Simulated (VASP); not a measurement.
# TaCuN2 in VASP: reference runs

Reference runs on TaCuN2: the cell as given and a disturbed copy.

All numbers are computed with VASP 6.6.1; they aren't measurements. Logs are shortened: lines on timing, memory, paths and dates and some standing lists are left out, and cuts for length are marked.

**1. The cell of the first run**

The structure is trigonal, space group R-3m (No. 166). Conventional cell: a = 3.136 Å, b = 3.136 Å, c = 17.438 Å, α = 90.00°, β = 90.00°, γ = 120.00°. Ta (site symmetry -3m) has 6 N at 1.99 Å within 2.6 Å. Within 2.7 Å of Cu (site symmetry -3m) lie 2 N at 2.08 Å. N (site symmetry 3m) has 3 Ta at 1.99 Å and 1 Cu at 2.08 Å and 3 N at 2.46 Å within 2.6 Å.

**2. Single point, PBEsol**

INCAR reads:

```
SYSTEM = TaCuN2
PREC     = Accurate       ! precision mode
ENCUT    = 520            ! plane-wave cutoff, eV
EDIFF    = 1E-7           ! SCF threshold, eV
ISMEAR   = -1             ! smearing method
SIGMA    = 0.05           ! smearing width, eV
LREAL    = .False.        ! projectors in reciprocal space
LASPH    = .True.         ! aspherical terms in the spheres
NELM     = 80             ! most SCF steps
ALGO     = Normal         ! electronic algorithm
ISIF     = 2              ! what is computed and relaxed
LWAVE    = .False.        ! write WAVECAR
LCHARG   = .False.        ! write CHGCAR
GGA      = PS             ! functional
NBANDS   = 24             ! bands
```

KPOINTS reads:

```
Automatic mesh
0
Gamma
  10 10 10
  0 0 0
```

POSCAR reads:

```
TaCuN2
1.0
    1.5680000000      0.9052852221      5.8126666667
   -1.5680000000      0.9052852221      5.8126666667
    0.0000000000     -1.8105704442      5.8126666667
Ta Cu N
1 1 2
Direct
    0.5000000000      0.5000000000      0.5000000000
    0.0000000000      0.0000000000      0.0000000000
    0.8810000000      0.8810000000      0.8810000000
    0.1190000000      0.1190000000      0.1190000000
```

Potentials or basis: VASP PAW PBE potentials, release 64 (Ta_pv, Cu, N).

Run with:

```console
> cat potpaw_PBE.64/Ta_pv/POTCAR potpaw_PBE.64/Cu/POTCAR potpaw_PBE.64/N/POTCAR > POTCAR
> mpirun -np 1 vasp_std > vasp.out
```

OUTCAR:

```text
SYSTEM = TaCuN2
   PREC = Accurate
   ENCUT = 520
   EDIFF = 1E-7
   ISMEAR = -1
   LREAL = .False.
   LASPH = .True.
   NELM = 80
   ISIF = 2
   GGA = PS

 ion  position               nearest neighbor table
   1  0.500  0.500  0.500-   4 1.99   4 1.99   3 1.99   3 1.99   4 1.99   3 1.99
   2  0.000  0.000  0.000-   3 2.08   4 2.08
   3  0.881  0.881  0.881-   1 1.99   1 1.99   1 1.99   2 2.08
   4  0.119  0.119  0.119-   1 1.99   1 1.99   1 1.99   2 2.08

  LATTYP: Found a trigonal (rhomboedric) cell.
 ALAT       =     6.0881244330
 COS(alpha) =     0.8673353939

  Lattice vectors:

 A1 = (   1.5680000000,   0.9052852221,   5.8126666667)
 A2 = (  -1.5680000000,   0.9052852221,   5.8126666667)
 A3 = (   0.0000000000,  -1.8105704442,   5.8126666667)

Analysis of symmetry for initial positions (statically):
=====================================================================
 Subroutine PRICEL returns:
 Original cell was already a primitive cell.

 Routine SETGRP: Setting up the symmetry group for a
 trigonal (rhombohedral) supercell.

 Subroutine GETGRP returns: Found 12 space group operations
 (whereof 12 operations were pure point group operations)
 out of a pool of 12 trial point group operations.

The static configuration has the point symmetry D_3d.

Analysis of symmetry for dynamics (positions and initial velocities):
=====================================================================
 Subroutine PRICEL returns:
 Original cell was already a primitive cell.

 Routine SETGRP: Setting up the symmetry group for a
 trigonal (rhombohedral) supercell.

 Subroutine GETGRP returns: Found 12 space group operations
 (whereof 12 operations were pure point group operations)
 out of a pool of 12 trial point group operations.

The dynamic configuration has the point symmetry D_3d.

 Subroutine INISYM returns: Found 12 space group operations
 (whereof 12 operations are pure point group operations),
 and found     1 'primitive' translations

----------------------------------------------------------------------------------------

                                     Primitive cell

  volume of cell :      49.5060

  direct lattice vectors                    reciprocal lattice vectors
     1.568000000  0.905285222  5.812666667     0.318877551  0.184104040  0.057346026
    -1.568000000  0.905285222  5.812666667    -0.318877551  0.184104040  0.057346026
     0.000000000 -1.810570444  5.812666667     0.000000000 -0.368208080  0.057346026

  length of vectors
     6.088124433  6.088124433  6.088124433     0.372646960  0.372646960  0.372646960

  position of ions in fractional coordinates (direct lattice)
     0.500000000  0.500000000  0.500000000
     0.000000000  0.000000000  0.000000000
     0.881000000  0.881000000  0.881000000
     0.119000000  0.119000000  0.119000000

  ion indices of the primitive-cell ions
   primitive index   ion index
                 1           1
                 2           2
                 3           3
                 4           4

----------------------------------------------------------------------------------------

 KPOINTS: Automatic mesh

Automatic generation of k-mesh.
 Grid dimensions read from file:
 generate k-points for:   10   10   10

 Generating k-lattice:

  Cartesian coordinates                     Fractional coordinates (reciprocal lattice)
     0.031887755  0.018410404  0.005734603     0.100000000 -0.000000000  0.000000000
    -0.031887755  0.018410404  0.005734603    -0.000000000  0.100000000  0.000000000
     0.000000000 -0.036820808  0.005734603     0.000000000  0.000000000  0.100000000

  Length of vectors
     0.037264696  0.037264696  0.037264696

  Shift w.r.t. Gamma in fractional coordinates (k-lattice)
     0.000000000  0.000000000  0.000000000

 Subroutine IBZKPT returns following result:
 ===========================================

 Found    116 irreducible k-points:

 Following reciprocal coordinates:
            Coordinates               Weight
  0.000000  0.000000  0.000000      1.000000
  0.100000  0.000000  0.000000      6.000000
  0.200000  0.000000  0.000000      6.000000
  0.300000 -0.000000  0.000000      6.000000
  0.400000  0.000000  0.000000      6.000000
  0.500000 -0.000000  0.000000      3.000000
[... 16 lines left out ...]
  0.300000  0.300000  0.000000      6.000000
  0.400000  0.300000  0.000000     12.000000
 [... further k-points ...]
   k-points           NKPTS =    116   k-points in BZ     NKDIM =    116   number of bands    NBANDS=     24
   number of dos      NEDOS =    301   number of ions     NIONS =      4
   total plane-waves  NPLWV = 110592
   dimension x,y,z NGX =    48 NGY =   48 NGZ =   48
   dimension x,y,z NGXF=    96 NGYF=   96 NGZF=   96
   ions per type =               1   1   2
   NGX,Y,Z   is equivalent  to a cutoff of  13.11, 13.11, 13.11 a.u.
   NGXF,Y,Z  is equivalent  to a cutoff of  26.21, 26.21, 26.21 a.u.
 SYSTEM =  TaCuN2
   PREC   = accura    normal or accurate (medium, high low for compatibility)
   ISTART =      0    job   : 0-new  1-cont  2-samecut
   ICHARG =      2    charge: 1-file 2-atom 10-const
   ISPIN  =      1    spin polarized calculation?
   LNONCOLLINEAR =      F non collinear calculations
   LSORBIT =      F    spin-orbit coupling
   LASPH  =      T    aspherical Exc in radial PAW
   ENCUT  =  520.0 eV  38.22 Ry    6.18 a.u.  11.32 11.32 11.32*2*pi/ulx,y,z
   NELM   =     80;   NELMIN=  2; NELMDL= -5     # of ELM steps
   EDIFF  = 0.1E-06   stopping-criterion for ELM
   LREAL  =      F    real-space projection
   EDIFFG = 0.1E-05   stopping-criterion for IOM
   NSW    =      0    number of steps for IOM
   IBRION =     -1    ionic relax: 0-MD 1-quasi-New 2-CG
   NFREE  =      0    steps in history (QN), initial steepest desc. (CG)
   ISIF   =      2    stress and relaxation
   ISYM   =      2    0-nonsym 1-usesym 2-fastsym
   POTIM  = 0.5000    time-step for ionic-motion
   TEBEG  =    0.0;   TEEND  =   0.0 temperature during run
   PSTRESS=    0.0 pullay stress
   NELECT =      32.0000    total number of electrons
   NUPDOWN=      -1.0000    fix difference up-down
   EMIN   =  10.00;   EMAX   =-10.00  energy-range for DOS
   EFERMI =   0.00;   METHOD = LEGACY
   ISMEAR =    -1;   SIGMA  =   0.05  broadening in eV -4-tet -1-fermi 0-gaus
   EFERMI_NEDOS =   21; number of points for ismear=-14 and -15
   IALGO  =     38    algorithm
   IMIX   =      4    mixing-type and parameters
     AMIX     =   0.40;   BMIX     =  1.00
     AMIX_MAG =   1.60;   BMIX_MAG =  1.00
  volume/ion in A,a.u.               =      12.38        83.52
  Fermi-wavevector in a.u.,A,eV,Ry     =   1.415486  2.674880 27.260624  2.003599
  Thomas-Fermi vector in A             =   2.536919
   LORBIT       =      0    0 simple, 1 ext, 2 COOP (PROOUT), +10 PAW based schemes
   GGA     = PS    functional components
   LHFCALC =     F    Hartree Fock is set to
   AEXX    =    0.0000 exact exchange contribution
   IVDW    =     0    specifies the selected vdW correction
   LEPSILON=     F    determine dielectric tensor
   LRPA    =     F    only Hartree local field effects (RPA)
 non-spin polarized calculation
  energy-cutoff  :      520.00
  volume of cell :       49.51
 maximum number of plane-waves:      1348
 NGX is ok and might be reduce to    48
   NGX = 23   NGY = 23   NGZ = 23

 number of electron      31.9999999 magnetization

 Free energy of the ion-electron system (eV)
  ---------------------------------------------------
  ext. energy  EPLUGINS =         0.00000000
  ---------------------------------------------------
  free energy    TOTEN  =       -34.93645580 eV

  energy without entropy =      -34.93645406  energy(sigma->0) =      -34.93645493

 E-fermi :   5.3056     XC(G=0): -11.6801

 val. band max:        4.8748827499   @ k =   0.5000   0.5000   0.5000
 cond. band min:       5.8076284824   @ k =  -0.4000  -0.4000   0.3000
 fundamental gap:      0.9327457325
 Fermi energy:         5.3056079678

 k-point     1 :       0.0000    0.0000    0.0000
  band No.  band energies     occupation
      1     -30.0498      2.00000
      2     -29.7357      2.00000
      3     -29.7357      2.00000
      4     -11.9151      2.00000
      5      -7.7726      2.00000
      6      -2.3398      2.00000
[... 16 lines left out ...]
     23      15.7764      0.00000
     24      15.7764      0.00000

 k-point     2 :       0.1000    0.0000    0.0000
  band No.  band energies     occupation
      1     -30.0381      2.00000
      2     -29.8145      2.00000
      3     -29.7520      2.00000
      4     -11.6639      2.00000
      5      -8.0028      2.00000
      6      -2.1550      2.00000
[... 16 lines left out ...]
     23      15.4737      0.00000
     24      16.2175      0.00000

 k-point     3 :       0.2000    0.0000    0.0000
  band No.  band energies     occupation
      1     -30.0205      2.00000
      2     -30.0016      2.00000
      3     -29.7943      2.00000
      4     -11.0006      2.00000
      5      -8.5114      2.00000
      6      -1.6544      2.00000
[... 16 lines left out ...]
     23      14.9811      0.00000
     24      15.7519      0.00000

 k-point     4 :       0.3000   -0.0000    0.0000
  band No.  band energies     occupation
      1     -30.2527      2.00000
      2     -29.9677      2.00000
      3     -29.8460      2.00000
      4     -10.2628      2.00000
      5      -8.8707      2.00000
      6      -1.5620      2.00000
[... 16 lines left out ...]
     23      14.5379      0.00000
     24      15.1674      0.00000

 k-point     5 :       0.4000    0.0000    0.0000
  band No.  band energies     occupation
      1     -30.4365      2.00000
      2     -29.9362      2.00000
      3     -29.8874      2.00000
      4     -10.0820      2.00000
      5      -8.5655      2.00000
      6      -2.1077      2.00000
[... 451 lines left out ...]
 k-point    22 :      -0.2000    0.2000    0.0000
  band No.  band energies     occupation
      1     -30.2880      2.00000
      2     -29.9626      2.00000
      3     -29.9340      2.00000
      4      -9.7294      2.00000
      5      -9.1661      2.00000
      6      -1.1200      2.00000
[... 16 lines left out ...]
     23      13.4971      0.00000
     24      13.8603      0.00000

 k-point    23 :       0.3000    0.3000    0.0000
  band No.  band energies     occupation
      1     -30.2527      2.00000
      2     -29.9677      2.00000
      3     -29.8460      2.00000
      4     -10.2896      2.00000
      5      -8.8302      2.00000
      6      -1.9246      2.00000
[... 16 lines left out ...]
     23      13.9286      0.00000
     24      14.6788      0.00000

 k-point    24 :       0.4000    0.3000    0.0000
  band No.  band energies     occupation
      1     -30.3481      2.00000
      2     -29.9480      2.00000
      3     -29.9081      2.00000
      4      -9.9776      2.00000
      5      -8.8350      2.00000
      6      -1.9195      2.00000
[... 16 lines left out ...]
     23      13.9248      0.00000
     24      15.2294      0.00000

 [... further k-points ...]
[... 5 lines left out ...]
  --------------------------------------------------------------------------------------
  -------------------------------------------------------------------------------------
  Total        8.1507264      8.1507264      1.0776817      0.0000000     -0.0000000      0.0000000
  in kB      263.7841767    263.7841767     34.8773071      0.0000000     -0.0000000      0.0000000
  external PRESSURE =     187.4818869 kB  Pullay stress =       0.0000000 kB

 VOLUME and BASIS-vectors are now :
 -----------------------------------------------------------------------------
  energy-cutoff  :      520.00
  volume of cell :       49.51
      direct lattice vectors                 reciprocal lattice vectors
     1.568000000  0.905285222  5.812666667     0.318877551  0.184104040  0.057346026
    -1.568000000  0.905285222  5.812666667    -0.318877551  0.184104040  0.057346026
     0.000000000 -1.810570444  5.812666667     0.000000000 -0.368208080  0.057346026

 POSITION                                       TOTAL-FORCE (eV/Angst)
 -----------------------------------------------------------------------------------
      0.00000      0.00000      8.71900         0.000000      0.000000      0.000000
      0.00000      0.00000      0.00000        -0.000000      0.000000     -0.000000
      0.00000      0.00000     15.36288         0.000000     -0.000000      6.497796
      0.00000      0.00000      2.07512         0.000000      0.000000     -6.497796
 -----------------------------------------------------------------------------------
    total drift:                               -0.000000     -0.000000      0.000000

  FREE ENERGIE OF THE ION-ELECTRON SYSTEM (eV)
  ---------------------------------------------------
  free  energy   TOTEN  =       -34.9364557985 eV

  energy  without entropy=      -34.9364540594  energy(sigma->0) =      -34.93645493
```

It took 7.5 min on 1 thread of Intel Xeon Platinum 8259CL at 2.50GHz (Skylake/Cascade Lake), shared host; peak memory 0.42 GiB.

What came out:

* Free energy: -34.9365 eV
* Pressure: 18.7 GPa
* Largest force: 6.498 eV/Å
* Band gap on the k mesh: 0.93 eV (least direct gap 1.38 eV)

Forces on the atoms (eV/Å):
```
Ta   0.000  0.000  0.000
Cu   0.000  0.000  0.000
N    0.000  0.000  6.498
N    0.000  0.000 -6.498
```

Stress tensor (GPa, compression positive):
```
26.38  0.00  0.00
 0.00 26.38  0.00
 0.00  0.00  3.49
```

Caveat: the stress differs along the axes, from 3 to 26 GPa; the PAW data sets were made with another functional, which shifts forces and pressure a little; spin-orbit coupling is left out, which moves the levels of the heavy elements.

(Continued in part 2 of 2.)
